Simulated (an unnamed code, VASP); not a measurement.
# SiO2: VASP beside the unnamed code, part 2 of 2

Wanted: the spread between two codes on one cell, functional and k mesh. The cell is taken from a series of runs on this material, whose earlier steps may have relaxed, scaled, displaced or heated it; both programs get it as it stands.

VASP 6.6.1 and the unnamed code.

So far: Set-up; the unnamed code: relaxation of cell and atoms, PBEsol.

### Step 3. VASP: relaxation of cell and atoms, PBEsol

Level of this step: PBEsol; plane waves and PAW (Si, O) (VASP).

The same cell, functional and mesh now go to VASP, with its own data sets.

Lines of VASP's logs that name or quote its potential files are left out.

INCAR reads:

```
SYSTEM = SiO2
PREC = Accurate
ENCUT = 600
EDIFF = 1E-07
NELM = 120
ISMEAR = 0
SIGMA = 0.01
LREAL = .FALSE.
ALGO = Normal
GGA = PS
NBANDS = 44
LORBIT = 11
LWAVE = .FALSE.
LCHARG = .FALSE.
ISIF = 3
IBRION = 2
NSW = 80
EDIFFG = -0.005
LASPH = .TRUE.
GGA_COMPAT = .FALSE.
NELMIN = 4
EFERMI = MIDGAP
KPAR = 2
```

POSCAR reads:

```
SiO2
1.0
    4.0812330000      0.0000000000      0.0000000000
    0.0000000000      5.0405400000      0.0000000000
    0.0000000000      0.0000000000      4.4955690000
Si O
4 8
Direct
    0.4999999388      0.3479585025      0.7500000000
    0.9999999388      0.1520414975      0.2500000000
    0.4999999388      0.6520414975      0.2500000000
    0.9999999388      0.8479585025      0.7500000000
    0.2683938286      0.6171426077      0.5801515337
    0.7683938286      0.8828573923      0.4198484664
    0.2316060490      0.8828573923      0.0801515337
    0.7316060490      0.6171426077      0.9198484664
    0.2683938286      0.3828573923      0.0801515337
    0.7683938286      0.1171426077      0.9198484664
    0.2316060490      0.1171426077      0.5801515337
    0.7316060490      0.3828573923      0.4198484664
```

KPOINTS reads:

```
Automatic mesh
0
Gamma
6 4 4
0 0 0
```

The projector-augmented-wave data sets are Si and O (PBE family, release 64).

On the command line:

```console
$ mpirun -np 2 vasp_std
```

Numbers of over 12 decimals in the logs are rounded to 6 here.

The log of the run:

```text
[banner, memory and clock lines left out]
running    2 mpi-ranks, on    1 nodes
 distrk:  each k-point on    1 cores,    2 groups
 distr:  one band on    1 cores,    1 groups

 POSCAR found type information on POSCAR SiO
 POSCAR found :  2 types and      12 ions
|                                                                             |
|               ----> ADVICE to this user running VASP <----                  |
|                                                                             |
|     You enforced a specific xc type in the INCAR file but a different       |
|     [... a line on the potential file left out ...]
|     I HOPE YOU KNOW WHAT YOU ARE DOING!                                     |
|                                                                             |

 LDA part: xc-table for (Slater+PW92), standard interpolation
 POSCAR, INCAR and KPOINTS ok, starting setup
 FFT: planning ... GRIDC
 FFT: planning ... GRID_SOFT
 FFT: planning ... GRID
 WAVECAR not read
 entering main loop
       N       E                     dE             d eps       ncg     rms          rms(c)
DAV:   1     0.338357219265E+03    0.33836E+03   -0.38812E+04  3168   0.160E+03
DAV:   2    -0.884598490229E+02   -0.42682E+03   -0.41387E+03  3904   0.334E+02
DAV:   3    -0.105668303381E+03   -0.17208E+02   -0.17123E+02  4028   0.663E+01
DAV:   4    -0.105814041247E+03   -0.14574E+00   -0.14553E+00  3992   0.693E+00
DAV:   5    -0.105815499145E+03   -0.14579E-02   -0.14573E-02  3836   0.664E-01    0.237E+01
DAV:   6    -0.974395399328E+02    0.83760E+01   -0.29068E+01  3760   0.258E+01    0.113E+01
DAV:   7    -0.973880051569E+02    0.51535E-01   -0.10890E+00  3888   0.473E+00    0.410E+00
DAV:   8    -0.973689127692E+02    0.19092E-01   -0.37708E-02  3772   0.130E+00    0.152E+00
DAV:   9    -0.973688665058E+02    0.46263E-04   -0.10721E-02  3976   0.727E-01    0.342E-01
DAV:  10    -0.973690879574E+02   -0.22145E-03   -0.83246E-04  3860   0.162E-01    0.613E-02
DAV:  11    -0.973690494421E+02    0.38515E-04   -0.18510E-04  3820   0.712E-02    0.169E-02
DAV:  12    -0.973690505724E+02   -0.11303E-05   -0.76196E-06  3864   0.141E-02    0.474E-03
DAV:  13    -0.973690507080E+02   -0.13553E-06   -0.13319E-06  3912   0.605E-03    0.368E-03
DAV:  14    -0.973690507071E+02    0.87857E-09   -0.78712E-08  2304   0.154E-03
   1 F= -.97369051E+02 E0= -.97369051E+02  d E =-.973691E+02
[...]
2 F= -.97369027E+02 E0= -.97369027E+02  d E =0.237843E-04
[...]
3 F= -.97369321E+02 E0= -.97369321E+02  d E =-.270262E-03
 curvature:  -0.25 expect dE=-0.248E-04 dE for cont linesearch -0.353E-07
 trial: gam= 0.07851 g(F)=  0.670E-04 g(S)=  0.332E-04 ort = 0.126E-04 (trialstep = 0.897E+00)
 search vector abs. value=  0.109E-03
 bond charge predicted
       N       E                     dE             d eps       ncg     rms          rms(c)
DAV:   1    -0.973693864255E+02   -0.65540E-04   -0.89574E-03  3332   0.533E-01    0.431E-02
DAV:   2    -0.973693737690E+02    0.12657E-04   -0.17364E-04  3996   0.704E-02    0.189E-02
DAV:   3    -0.973693678479E+02    0.59211E-05   -0.11325E-05  3792   0.188E-02    0.681E-03
DAV:   4    -0.973693670061E+02    0.84180E-06   -0.20857E-06  3896   0.821E-03    0.225E-03
DAV:   5    -0.973693670437E+02   -0.37556E-07   -0.19821E-07  2224   0.265E-03
   4 F= -.97369367E+02 E0= -.97369367E+02  d E =-.460744E-04
 trial-energy change:   -0.000046  1 .order   -0.000045   -0.000091    0.000001
 step:   0.8891(harm=  0.8884)  dis= 0.00066  next Energy=   -97.369367 (dE=-0.461E-04)
 reached required accuracy - stopping structural energy minimisation
```

OUTCAR, selected parts (step 3):

```text
ion  position               nearest neighbor table
   1  0.500  0.348  0.750-  12 1.77   9 1.77  11 1.77  10 1.77   5 1.82   8 1.82   3 2.72   3 2.72

  LATTYP: Found a simple orthorhombic cell.
 ALAT       =     4.0812330000
 B/A-ratio  =     1.1015222606
 C/A-ratio  =     1.2350532302

 Subroutine GETGRP returns: Found  8 space group operations
 (whereof  2 operations were pure point group operations)

The static configuration has the point symmetry S_2 .
 The point group associated with its full space group is D_2h.

 Found     36 irreducible k-points:

   k-points           NKPTS =     36   k-points in BZ     NKDIM =     36   number of bands    NBANDS=     44

   dimension x,y,z NGX =    36 NGY =   40 NGZ =   36
   dimension x,y,z NGXF=    72 NGYF=   80 NGZF=   72

   ENCUT  =  600.0 eV  44.10 Ry    6.64 a.u.   8.15 10.07  8.98*2*pi/ulx,y,z

   NELECT =      64.0000    total number of electrons

 k-points in reciprocal lattice and weights: Automatic mesh
   0.00000000  0.00000000  0.00000000       0.010
   0.16666667  0.00000000  0.00000000       0.021
   0.33333333  0.00000000  0.00000000       0.021
   0.50000000  0.00000000  0.00000000       0.010
   0.00000000  0.25000000  0.00000000       0.021
   0.16666667  0.25000000  0.00000000       0.042
   0.33333333  0.25000000  0.00000000       0.042
   0.50000000  0.25000000  0.00000000       0.021
   0.00000000  0.50000000  0.00000000       0.010
[...]
0.33333333  0.50000000  0.50000000       0.021
   0.50000000  0.50000000  0.50000000       0.010

 average (electrostatic) potential at core
       1 -80.8408       2 -80.8408       3 -80.8408       4 -80.8408       5 -66.5301
       6 -66.5301       7 -66.5301       8 -66.5301       9 -66.5301      10 -66.5301
      11 -66.5301      12 -66.5301

 E-fermi :  10.6650

 k-point     1 :       0.0000    0.0000    0.0000
  band No.  band energies     occupation
    ...
     28       6.3800      2.00000
     29       7.0468      2.00000
     30       7.4626      2.00000
     31       7.5027      2.00000
     32       7.8583      2.00000
     33      13.4717      0.00000
     34      15.4337      0.00000
     35      16.5231      0.00000
     36      16.7311      0.00000
     37      17.7681      0.00000
    ...

 k-point     2 :       0.1667    0.0000    0.0000
  band No.  band energies     occupation
    ...
     28       6.4981      2.00000
     29       7.0516      2.00000
     30       7.2944      2.00000
     31       7.5181      2.00000
     32       7.5548      2.00000
     33      14.0004      0.00000
     34      15.7003      0.00000
     35      15.7653      0.00000
     36      16.5429      0.00000
     37      18.0448      0.00000
    ...

 k-point     3 :       0.3333    0.0000    0.0000
  band No.  band energies     occupation
    ...
     28       6.0514      2.00000
     29       6.9185      2.00000
     30       7.1397      2.00000
     31       7.5214      2.00000
     32       7.6730      2.00000
     33      15.0592      0.00000
     34      15.1857      0.00000
     35      16.0597      0.00000
     36      16.4568      0.00000
     37      18.0564      0.00000
    ...

  Total        0.0377388      0.0012130     -0.0175562      0.0000000      0.0000000      0.0000000
  in kB        0.6531176      0.0209925     -0.3038315      0.0000000      0.0000000      0.0000000
  external PRESSURE =       0.1234262 kB  Pullay stress =       0.0000000 kB

  energy-cutoff  :      600.00
  volume of cell :       92.58
      direct lattice vectors                 reciprocal lattice vectors
     4.081237375  0.000000000  0.000000000     0.245023729  0.000000000  0.000000000
     0.000000000  5.041437029  0.000000000     0.000000000  0.198356142  0.000000000
    -0.000000000  0.000000000  4.499468304     0.000000000  0.000000000  0.222248482

 POSITION                                       TOTAL-FORCE (eV/Angst)
 -----------------------------------------------------------------------------------
      2.04062      1.75271      3.37460         0.000000     -0.001724     -0.000000
      4.08124      0.76800      1.12487         0.000000      0.001724     -0.000000
      2.04062      3.28872      1.12487         0.000000      0.001724     -0.000000
      4.08124      4.27343      3.37460         0.000000     -0.001724     -0.000000
      1.09545      3.11132      2.61097        -0.000058     -0.001648      0.001990
      3.13607      4.45083      1.88850        -0.000058      0.001648     -0.001990
      0.94517      4.45083      0.36123         0.000058      0.001648      0.001990
      2.98579      3.11132      4.13823         0.000058     -0.001648     -0.001990
      1.09545      1.93011      0.36123        -0.000058      0.001648      0.001990
      3.13607      0.59060      4.13823        -0.000058     -0.001648     -0.001990
      0.94517      0.59060      2.61097         0.000058     -0.001648      0.001990
      2.98579      1.93011      1.88850         0.000058      0.001648     -0.001990
 -----------------------------------------------------------------------------------
    total drift:                                0.000145      0.000029      0.000364

  FREE ENERGIE OF THE ION-ELECTRON SYSTEM (eV)
  ---------------------------------------------------
  free  energy   TOTEN  =       -97.3693670437 eV

  energy  without entropy=      -97.3693670437  energy(sigma->0) =      -97.36936704

 reached required accuracy - stopping structural energy minimisation

 total charge
# of ion       s       p       d       tot
------------------------------------------
    1        0.588   0.863   0.000   1.450
    2        0.588   0.863   0.000   1.450
    3        0.588   0.863   0.000   1.450
    4        0.588   0.863   0.000   1.450
    5        1.540   3.666   0.000   5.206
    6        1.540   3.666   0.000   5.206
    7        1.540   3.666   0.000   5.206
    8        1.540   3.666   0.000   5.206
    9        1.540   3.666   0.000   5.206
   10        1.540   3.666   0.000   5.206
   11        1.540   3.666   0.000   5.206
   12        1.540   3.666   0.000   5.206
--------------------------------------------------
tot         14.675  32.776   0.000  47.451

[... 3 further parts left out ...]
```

### Step 4. Comparison

Known differences besides the potentials themselves: fixed occupations in the unnamed code, narrow Gaussian smearing in VASP; the unnamed code makes its cores anew for this functional, VASP keeps those of its PBE data sets; the unnamed code adds a Pulay correction to the stress that steers its cell, VASP none. Total energies have different zeros and are not compared.

The two programs side by side:

```tsv
quantity	unnamed code	VASP	difference
volume (Å³)	92.48	92.58	-0.11 %
edge a after relaxation, in the typed setting (Å)	4.081	4.081	+0.00 %
edge b after relaxation, in the typed setting (Å)	5.041	5.041	-0.02 %
edge c after relaxation, in the typed setting (Å)	4.495	4.500	-0.09 %
```

### Step 5. What came out

- difference in volume (relaxation of cell and atoms, PBEsol): -0.11 %

**Reading.** The difference in volume is -0.11 % (relaxation of cell and atoms, PBEsol), within the 1.2 % picked in this series as the mark of a large difference, as far as the stopping tolerances let one tell. 1 further pair of this series is not shown here. Such differences can come from data sets, numerical settings and the points named under the comparisons, not from the functional's error against experiment.

[Lines on the potential files, build, host, timing and source positions are cut from VASP's logs without a mark.]

[Logs are printed without paths, hosts, clocks, repeated set-up lines and the standing remarks that a program may print on its own settings, such as how far it seeks lower states.]

[Hosts, paths, dates, database ids (printed as entryN), source tags and the programs' standing remarks are cut or masked in the printed files.]

[VASP runs that did not converge can be left out without a line of their own.]
